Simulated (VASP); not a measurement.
# GeBr2 (P4_2/mnm) in VASP: single point with PBEsol

Aim: the single point of GeBr2 with PBEsol.

All numbers are computed with VASP 6.6.1; they aren't measurements. Logs are shortened: lines on timing, memory, paths and dates and some standing lists are left out, and cuts for length are marked.

## (1) The cell of the first run

It takes space group P4_2/mnm (No. 136, tetragonal). Conventional cell: a = 6.617 Å, b = 6.617 Å, c = 4.044 Å, α = 90.00°, β = 90.00°, γ = 90.00°. Within 3.7 Å of Ge (site symmetry mmm) lie 6 Br at 2.77 to 2.78 Å. Within 4.1 Å of Br (site symmetry m2m) lie 3 Ge at 2.77 to 2.78 Å and 11 Br at 3.80 to 4.04 Å.

## (2) Single point, PBEsol

INCAR reads:

```
PREC     = Accurate       # precision mode
ENCUT    = 520            # plane-wave cutoff, eV
EDIFF    = 1E-6           # SCF threshold, eV
ISMEAR   = 0              # smearing method
SIGMA    = 0.02           # smearing width, eV
LREAL    = False          # projectors in reciprocal space
LASPH    = True           # aspherical terms in the spheres
NELM     = 60             # most SCF steps
ALGO     = Normal         # electronic algorithm
ISIF     = 2              # what is computed and relaxed
LWAVE    = False          # write WAVECAR
LCHARG   = False          # write CHGCAR
GGA      = PS             # functional
NBANDS   = 37             # bands
```

KPOINTS reads:

```
regular mesh
0
Gamma
  4 4 8
```

POSCAR reads:

```
GeBr2
1.0
    6.6172184716      0.0000000000      0.0000000000
    0.0000000000      6.6172184716      0.0000000000
    0.0000000000      0.0000000000      4.0444543242
Ge Br
2 4
Direct
    0.0000000000      0.0000000000      0.0000000000
    0.5000000000      0.5000000000      0.5000000000
    0.2971885983      0.2971885983      0.0000000000
    0.7028114017      0.7028114017      0.0000000000
    0.2028114017      0.7971885983      0.5000000000
    0.7971885983      0.2028114017      0.5000000000
```

Potentials or basis: VASP PAW PBE potentials, release 64 (Ge_d, Br).

On the command line:

```bash
cat potpaw_PBE.64/Ge_d/POTCAR potpaw_PBE.64/Br/POTCAR > POTCAR
mpirun -np 1 vasp_std > vasp.out
```

OUTCAR:

```text
PREC = Accurate
   ENCUT = 520
   EDIFF = 1E-6
   ISMEAR = 0
   LREAL = False
   LASPH = True
   NELM = 60
   ISIF = 2
   GGA = PS

 ion  position               nearest neighbor table
   1  0.000  0.000  0.000-   5 2.77   6 2.77   5 2.77   6 2.77   3 2.78   4 2.78
   2  0.500  0.500  0.500-   3 2.77   4 2.77   3 2.77   4 2.77   5 2.78   6 2.78
   3  0.297  0.297  0.000-   2 2.77   2 2.77   1 2.78
   4  0.703  0.703  0.000-   2 2.77   2 2.77   1 2.78
   5  0.203  0.797  0.500-   1 2.77   1 2.77   2 2.78
   6  0.797  0.203  0.500-   1 2.77   1 2.77   2 2.78

  LATTYP: Found a simple tetragonal cell.
 ALAT       =     6.6172184716
 C/A-ratio  =     0.6112015708

  Lattice vectors:

 A1 = (   6.6172184716,   0.0000000000,   0.0000000000)
 A2 = (   0.0000000000,   6.6172184716,   0.0000000000)
 A3 = (   0.0000000000,   0.0000000000,   4.0444543242)

Analysis of symmetry for initial positions (statically):
=====================================================================
 Subroutine PRICEL returns:
 Original cell was already a primitive cell.

 Routine SETGRP: Setting up the symmetry group for a
 simple tetragonal supercell.

 Subroutine GETGRP returns: Found 16 space group operations
 (whereof  8 operations were pure point group operations)
 out of a pool of 16 trial point group operations.

The static configuration has the point symmetry D_2h.
 The point group associated with its full space group is D_4h.

Analysis of symmetry for dynamics (positions and initial velocities):
=====================================================================
 Subroutine PRICEL returns:
 Original cell was already a primitive cell.

 Routine SETGRP: Setting up the symmetry group for a
 simple tetragonal supercell.

 Subroutine GETGRP returns: Found 16 space group operations
 (whereof  8 operations were pure point group operations)
 out of a pool of 16 trial point group operations.

The dynamic configuration has the point symmetry D_2h.
 The point group associated with its full space group is D_4h.

 Subroutine INISYM returns: Found 16 space group operations
 (whereof  8 operations are pure point group operations),
 and found     1 'primitive' translations

----------------------------------------------------------------------------------------

                                     Primitive cell

  volume of cell :     177.0969

  direct lattice vectors                    reciprocal lattice vectors
     6.617218472  0.000000000  0.000000000     0.151120898  0.000000000  0.000000000
     0.000000000  6.617218472  0.000000000     0.000000000  0.151120898  0.000000000
     0.000000000  0.000000000  4.044454324     0.000000000  0.000000000  0.247252143

  length of vectors
     6.617218472  6.617218472  4.044454324     0.151120898  0.151120898  0.247252143

  position of ions in fractional coordinates (direct lattice)
     0.000000000  0.000000000  0.000000000
     0.500000000  0.500000000  0.500000000
     0.297188598  0.297188598  0.000000000
     0.702811402  0.702811402  0.000000000
     0.202811402  0.797188598  0.500000000
     0.797188598  0.202811402  0.500000000

  ion indices of the primitive-cell ions
   primitive index   ion index
                 1           1
                 2           2
                 3           3
                 4           4
                 5           5
                 6           6

----------------------------------------------------------------------------------------

 KPOINTS: regular mesh

Automatic generation of k-mesh.
 Grid dimensions read from file:
 generate k-points for:    4    4    8

 Generating k-lattice:

  Cartesian coordinates                     Fractional coordinates (reciprocal lattice)
     0.037780225  0.000000000  0.000000000     0.250000000  0.000000000  0.000000000
     0.000000000  0.037780225  0.000000000     0.000000000  0.250000000  0.000000000
     0.000000000  0.000000000  0.030906518     0.000000000  0.000000000  0.125000000

  Length of vectors
     0.037780225  0.037780225  0.030906518

  Shift w.r.t. Gamma in fractional coordinates (k-lattice)
     0.000000000  0.000000000  0.000000000

 Subroutine IBZKPT returns following result:
 ===========================================

 Found     30 irreducible k-points:

 Following reciprocal coordinates:
            Coordinates               Weight
  0.000000  0.000000  0.000000      1.000000
  0.250000  0.000000  0.000000      4.000000
  0.500000  0.000000  0.000000      2.000000
  0.250000  0.250000  0.000000      4.000000
  0.500000  0.250000  0.000000      4.000000
  0.500000  0.500000  0.000000      1.000000
[... 16 lines left out ...]
  0.500000  0.250000  0.375000      8.000000
  0.500000  0.500000  0.375000      2.000000
 [... further k-points ...]
   k-points           NKPTS =     30   k-points in BZ     NKDIM =     30   number of bands    NBANDS=     37
   number of dos      NEDOS =    301   number of ions     NIONS =      6
   total plane-waves  NPLWV =  75000
   dimension x,y,z NGX =    50 NGY =   50 NGZ =   30
   dimension x,y,z NGXF=   100 NGYF=  100 NGZF=   60
   ions per type =               2   4
   NGX,Y,Z   is equivalent  to a cutoff of  12.56, 12.56, 12.33 a.u.
   NGXF,Y,Z  is equivalent  to a cutoff of  25.12, 25.12, 24.66 a.u.
 SYSTEM =  unknown system
   PREC   = accura    normal or accurate (medium, high low for compatibility)
   ISTART =      0    job   : 0-new  1-cont  2-samecut
   ICHARG =      2    charge: 1-file 2-atom 10-const
   ISPIN  =      1    spin polarized calculation?
   LNONCOLLINEAR =      F non collinear calculations
   LSORBIT =      F    spin-orbit coupling
   LASPH  =      T    aspherical Exc in radial PAW
   ENCUT  =  520.0 eV  38.22 Ry    6.18 a.u.  12.30 12.30  7.52*2*pi/ulx,y,z
   NELM   =     60;   NELMIN=  2; NELMDL= -5     # of ELM steps
   EDIFF  = 0.1E-05   stopping-criterion for ELM
   LREAL  =      F    real-space projection
   EDIFFG = 0.1E-04   stopping-criterion for IOM
   NSW    =      0    number of steps for IOM
   IBRION =     -1    ionic relax: 0-MD 1-quasi-New 2-CG
   NFREE  =      0    steps in history (QN), initial steepest desc. (CG)
   ISIF   =      2    stress and relaxation
   ISYM   =      2    0-nonsym 1-usesym 2-fastsym
   POTIM  = 0.5000    time-step for ionic-motion
   TEBEG  =    0.0;   TEEND  =   0.0 temperature during run
   PSTRESS=    0.0 pullay stress
   NELECT =      56.0000    total number of electrons
   NUPDOWN=      -1.0000    fix difference up-down
   EMIN   =  10.00;   EMAX   =-10.00  energy-range for DOS
   EFERMI =   0.00;   METHOD = LEGACY
   ISMEAR =     0;   SIGMA  =   0.02  broadening in eV -4-tet -1-fermi 0-gaus
   EFERMI_NEDOS =   21; number of points for ismear=-14 and -15
   IALGO  =     38    algorithm
   IMIX   =      4    mixing-type and parameters
     AMIX     =   0.40;   BMIX     =  1.00
     AMIX_MAG =   1.60;   BMIX_MAG =  1.00
  volume/ion in A,a.u.               =      29.52       199.18
  Fermi-wavevector in a.u.,A,eV,Ry     =   1.115323  2.107654 16.924896  1.243945
  Thomas-Fermi vector in A             =   2.251926
   LORBIT       =      0    0 simple, 1 ext, 2 COOP (PROOUT), +10 PAW based schemes
   GGA     = PS    functional components
   LHFCALC =     F    Hartree Fock is set to
   AEXX    =    0.0000 exact exchange contribution
   IVDW    =     0    specifies the selected vdW correction
   LEPSILON=     F    determine dielectric tensor
   LRPA    =     F    only Hartree local field effects (RPA)
 non-spin polarized calculation
 Gauss-broadening in eV      SIGMA  =   0.02
  energy-cutoff  :      520.00
  volume of cell :      177.10
 maximum number of plane-waves:      4799
 NGX is ok and might be reduce to    50
   NGX = 25   NGY = 25   NGZ = 15

 number of electron      55.9999975 magnetization

 Free energy of the ion-electron system (eV)
  ---------------------------------------------------
  ext. energy  EPLUGINS =         0.00000000
  ---------------------------------------------------
  free energy    TOTEN  =       -20.40221342 eV

  energy without entropy =      -20.40221342  energy(sigma->0) =      -20.40221342

 E-fermi :   1.7608     XC(G=0):  -8.7015

 val. band max:        1.5970310141   @ k =   0.0000   0.0000   0.2500
 cond. band min:       2.8370736859   @ k =   0.5000   0.0000   0.5000
 fundamental gap:      1.2400426718
 Fermi energy:         1.7607659003

 k-point     1 :       0.0000    0.0000    0.0000
  band No.  band energies     occupation
      1     -23.0672      2.00000
      2     -23.0638      2.00000
      3     -23.0583      2.00000
      4     -23.0583      2.00000
      5     -23.0549      2.00000
      6     -23.0548      2.00000
[... 29 lines left out ...]
     36       7.9034      0.00000
     37       9.5672      0.00000

 k-point     2 :       0.2500    0.0000    0.0000
  band No.  band energies     occupation
      1     -23.0667      2.00000
      2     -23.0643      2.00000
      3     -23.0583      2.00000
      4     -23.0583      2.00000
      5     -23.0549      2.00000
      6     -23.0548      2.00000
[... 29 lines left out ...]
     36       8.1553      0.00000
     37       9.0716      0.00000

 k-point     3 :       0.5000    0.0000    0.0000
  band No.  band energies     occupation
      1     -23.0655      2.00000
      2     -23.0655      2.00000
      3     -23.0583      2.00000
      4     -23.0583      2.00000
      5     -23.0548      2.00000
      6     -23.0548      2.00000
[... 29 lines left out ...]
     36       8.1187      0.00000
     37       8.9222      0.00000

 k-point     4 :       0.2500    0.2500    0.0000
  band No.  band energies     occupation
      1     -23.0663      2.00000
      2     -23.0647      2.00000
      3     -23.0583      2.00000
      4     -23.0583      2.00000
      5     -23.0549      2.00000
      6     -23.0548      2.00000
[... 29 lines left out ...]
     36       8.3020      0.00000
     37       8.8352      0.00000
[... 683 lines left out ...]
      1     -23.0646      2.00000
      2     -23.0636      2.00000
      3     -23.0624      2.00000
      4     -23.0616      2.00000
      5     -23.0547      2.00000
      6     -23.0546      2.00000
[... 29 lines left out ...]
     36       8.3003      0.00000
     37       8.5026      0.00000

 k-point    23 :       0.5000    0.2500    0.3750
  band No.  band energies     occupation
      1     -23.0642      2.00000
      2     -23.0642      2.00000
      3     -23.0619      2.00000
      4     -23.0619      2.00000
      5     -23.0547      2.00000
      6     -23.0547      2.00000
[... 29 lines left out ...]
     36       8.1740      0.00000
     37       8.8729      0.00000

 k-point    24 :       0.5000    0.5000    0.3750
  band No.  band energies     occupation
      1     -23.0637      2.00000
      2     -23.0637      2.00000
      3     -23.0624      2.00000
      4     -23.0624      2.00000
      5     -23.0546      2.00000
      6     -23.0546      2.00000
[... 29 lines left out ...]
     36       8.2604      0.00000
     37       8.7508      0.00000

 [... further k-points ...]
[... 5 lines left out ...]
  --------------------------------------------------------------------------------------
  -------------------------------------------------------------------------------------
  Total        0.0447773      0.0447773      0.0332794      0.0000000      0.0000000      0.0000000
  in kB        0.4050961      0.4050961      0.3010752      0.0000000      0.0000000      0.0000000
  external PRESSURE =       0.3704225 kB  Pullay stress =       0.0000000 kB

 VOLUME and BASIS-vectors are now :
 -----------------------------------------------------------------------------
  energy-cutoff  :      520.00
  volume of cell :      177.10
      direct lattice vectors                 reciprocal lattice vectors
     6.617218472  0.000000000  0.000000000     0.151120898  0.000000000  0.000000000
     0.000000000  6.617218472  0.000000000     0.000000000  0.151120898  0.000000000
     0.000000000  0.000000000  4.044454324     0.000000000  0.000000000  0.247252143

 POSITION                                       TOTAL-FORCE (eV/Angst)
 -----------------------------------------------------------------------------------
      0.00000      0.00000      0.00000        -0.000000     -0.000000     -0.000000
      3.30861      3.30861      2.02223        -0.000000     -0.000000     -0.000000
      1.96656      1.96656      0.00000        -0.001863     -0.001863     -0.000000
      4.65066      4.65066      0.00000         0.001863      0.001863      0.000000
      1.34205      5.27517      2.02223         0.001863     -0.001863     -0.000000
      5.27517      1.34205      2.02223        -0.001863      0.001863     -0.000000
 -----------------------------------------------------------------------------------
    total drift:                               -0.000000     -0.000000     -0.000000

  FREE ENERGIE OF THE ION-ELECTRON SYSTEM (eV)
  ---------------------------------------------------
  free  energy   TOTEN  =       -20.4022134215 eV

  energy  without entropy=      -20.4022134215  energy(sigma->0) =      -20.40221342
```

Run time: 1.7 min. Hardware: 1 thread of Intel Xeon Platinum 8488C (Sapphire Rapids), shared host; peak memory 0.34 GiB.

Results:

* Free energy: -20.4022 eV
* Pressure: 0.0 GPa
* Band gap on the k mesh: 1.24 eV (least direct gap 1.77 eV)

Forces on the atoms (eV/Å):
```
Ge   0.000  0.000  0.000
Ge   0.000  0.000  0.000
Br  -0.002 -0.002  0.000
Br   0.002  0.002  0.000
Br   0.002 -0.002  0.000
Br  -0.002  0.002  0.000
```

Levels at points of the mesh, in eV from the valence-band top:
```tsv
k point	band 26	band 27	band 28	band 29	band 30	band 31
(0.00, 0.00, 0.00)	-1.59	-1.13	-0.26	1.51	1.51	2.31
(0.50, 0.00, 0.00)	-1.74	-1.30	-1.30	2.36	2.36	3.19
(0.50, 0.50, 0.00)	-2.07	-1.16	-1.16	2.38	2.38	3.41
(0.00, 0.00, 0.50)	-2.14	-1.02	-1.02	3.52	3.52	3.85
(0.50, 0.00, 0.50)	-1.88	-0.73	-0.73	1.24	1.24	3.98
(0.50, 0.50, 0.50)	-1.84	-1.55	-1.55	3.35	3.35	3.43
```

Caveat: the PAW data sets were made with another functional, which shifts forces and pressure a little. A k mesh can miss the band edges.
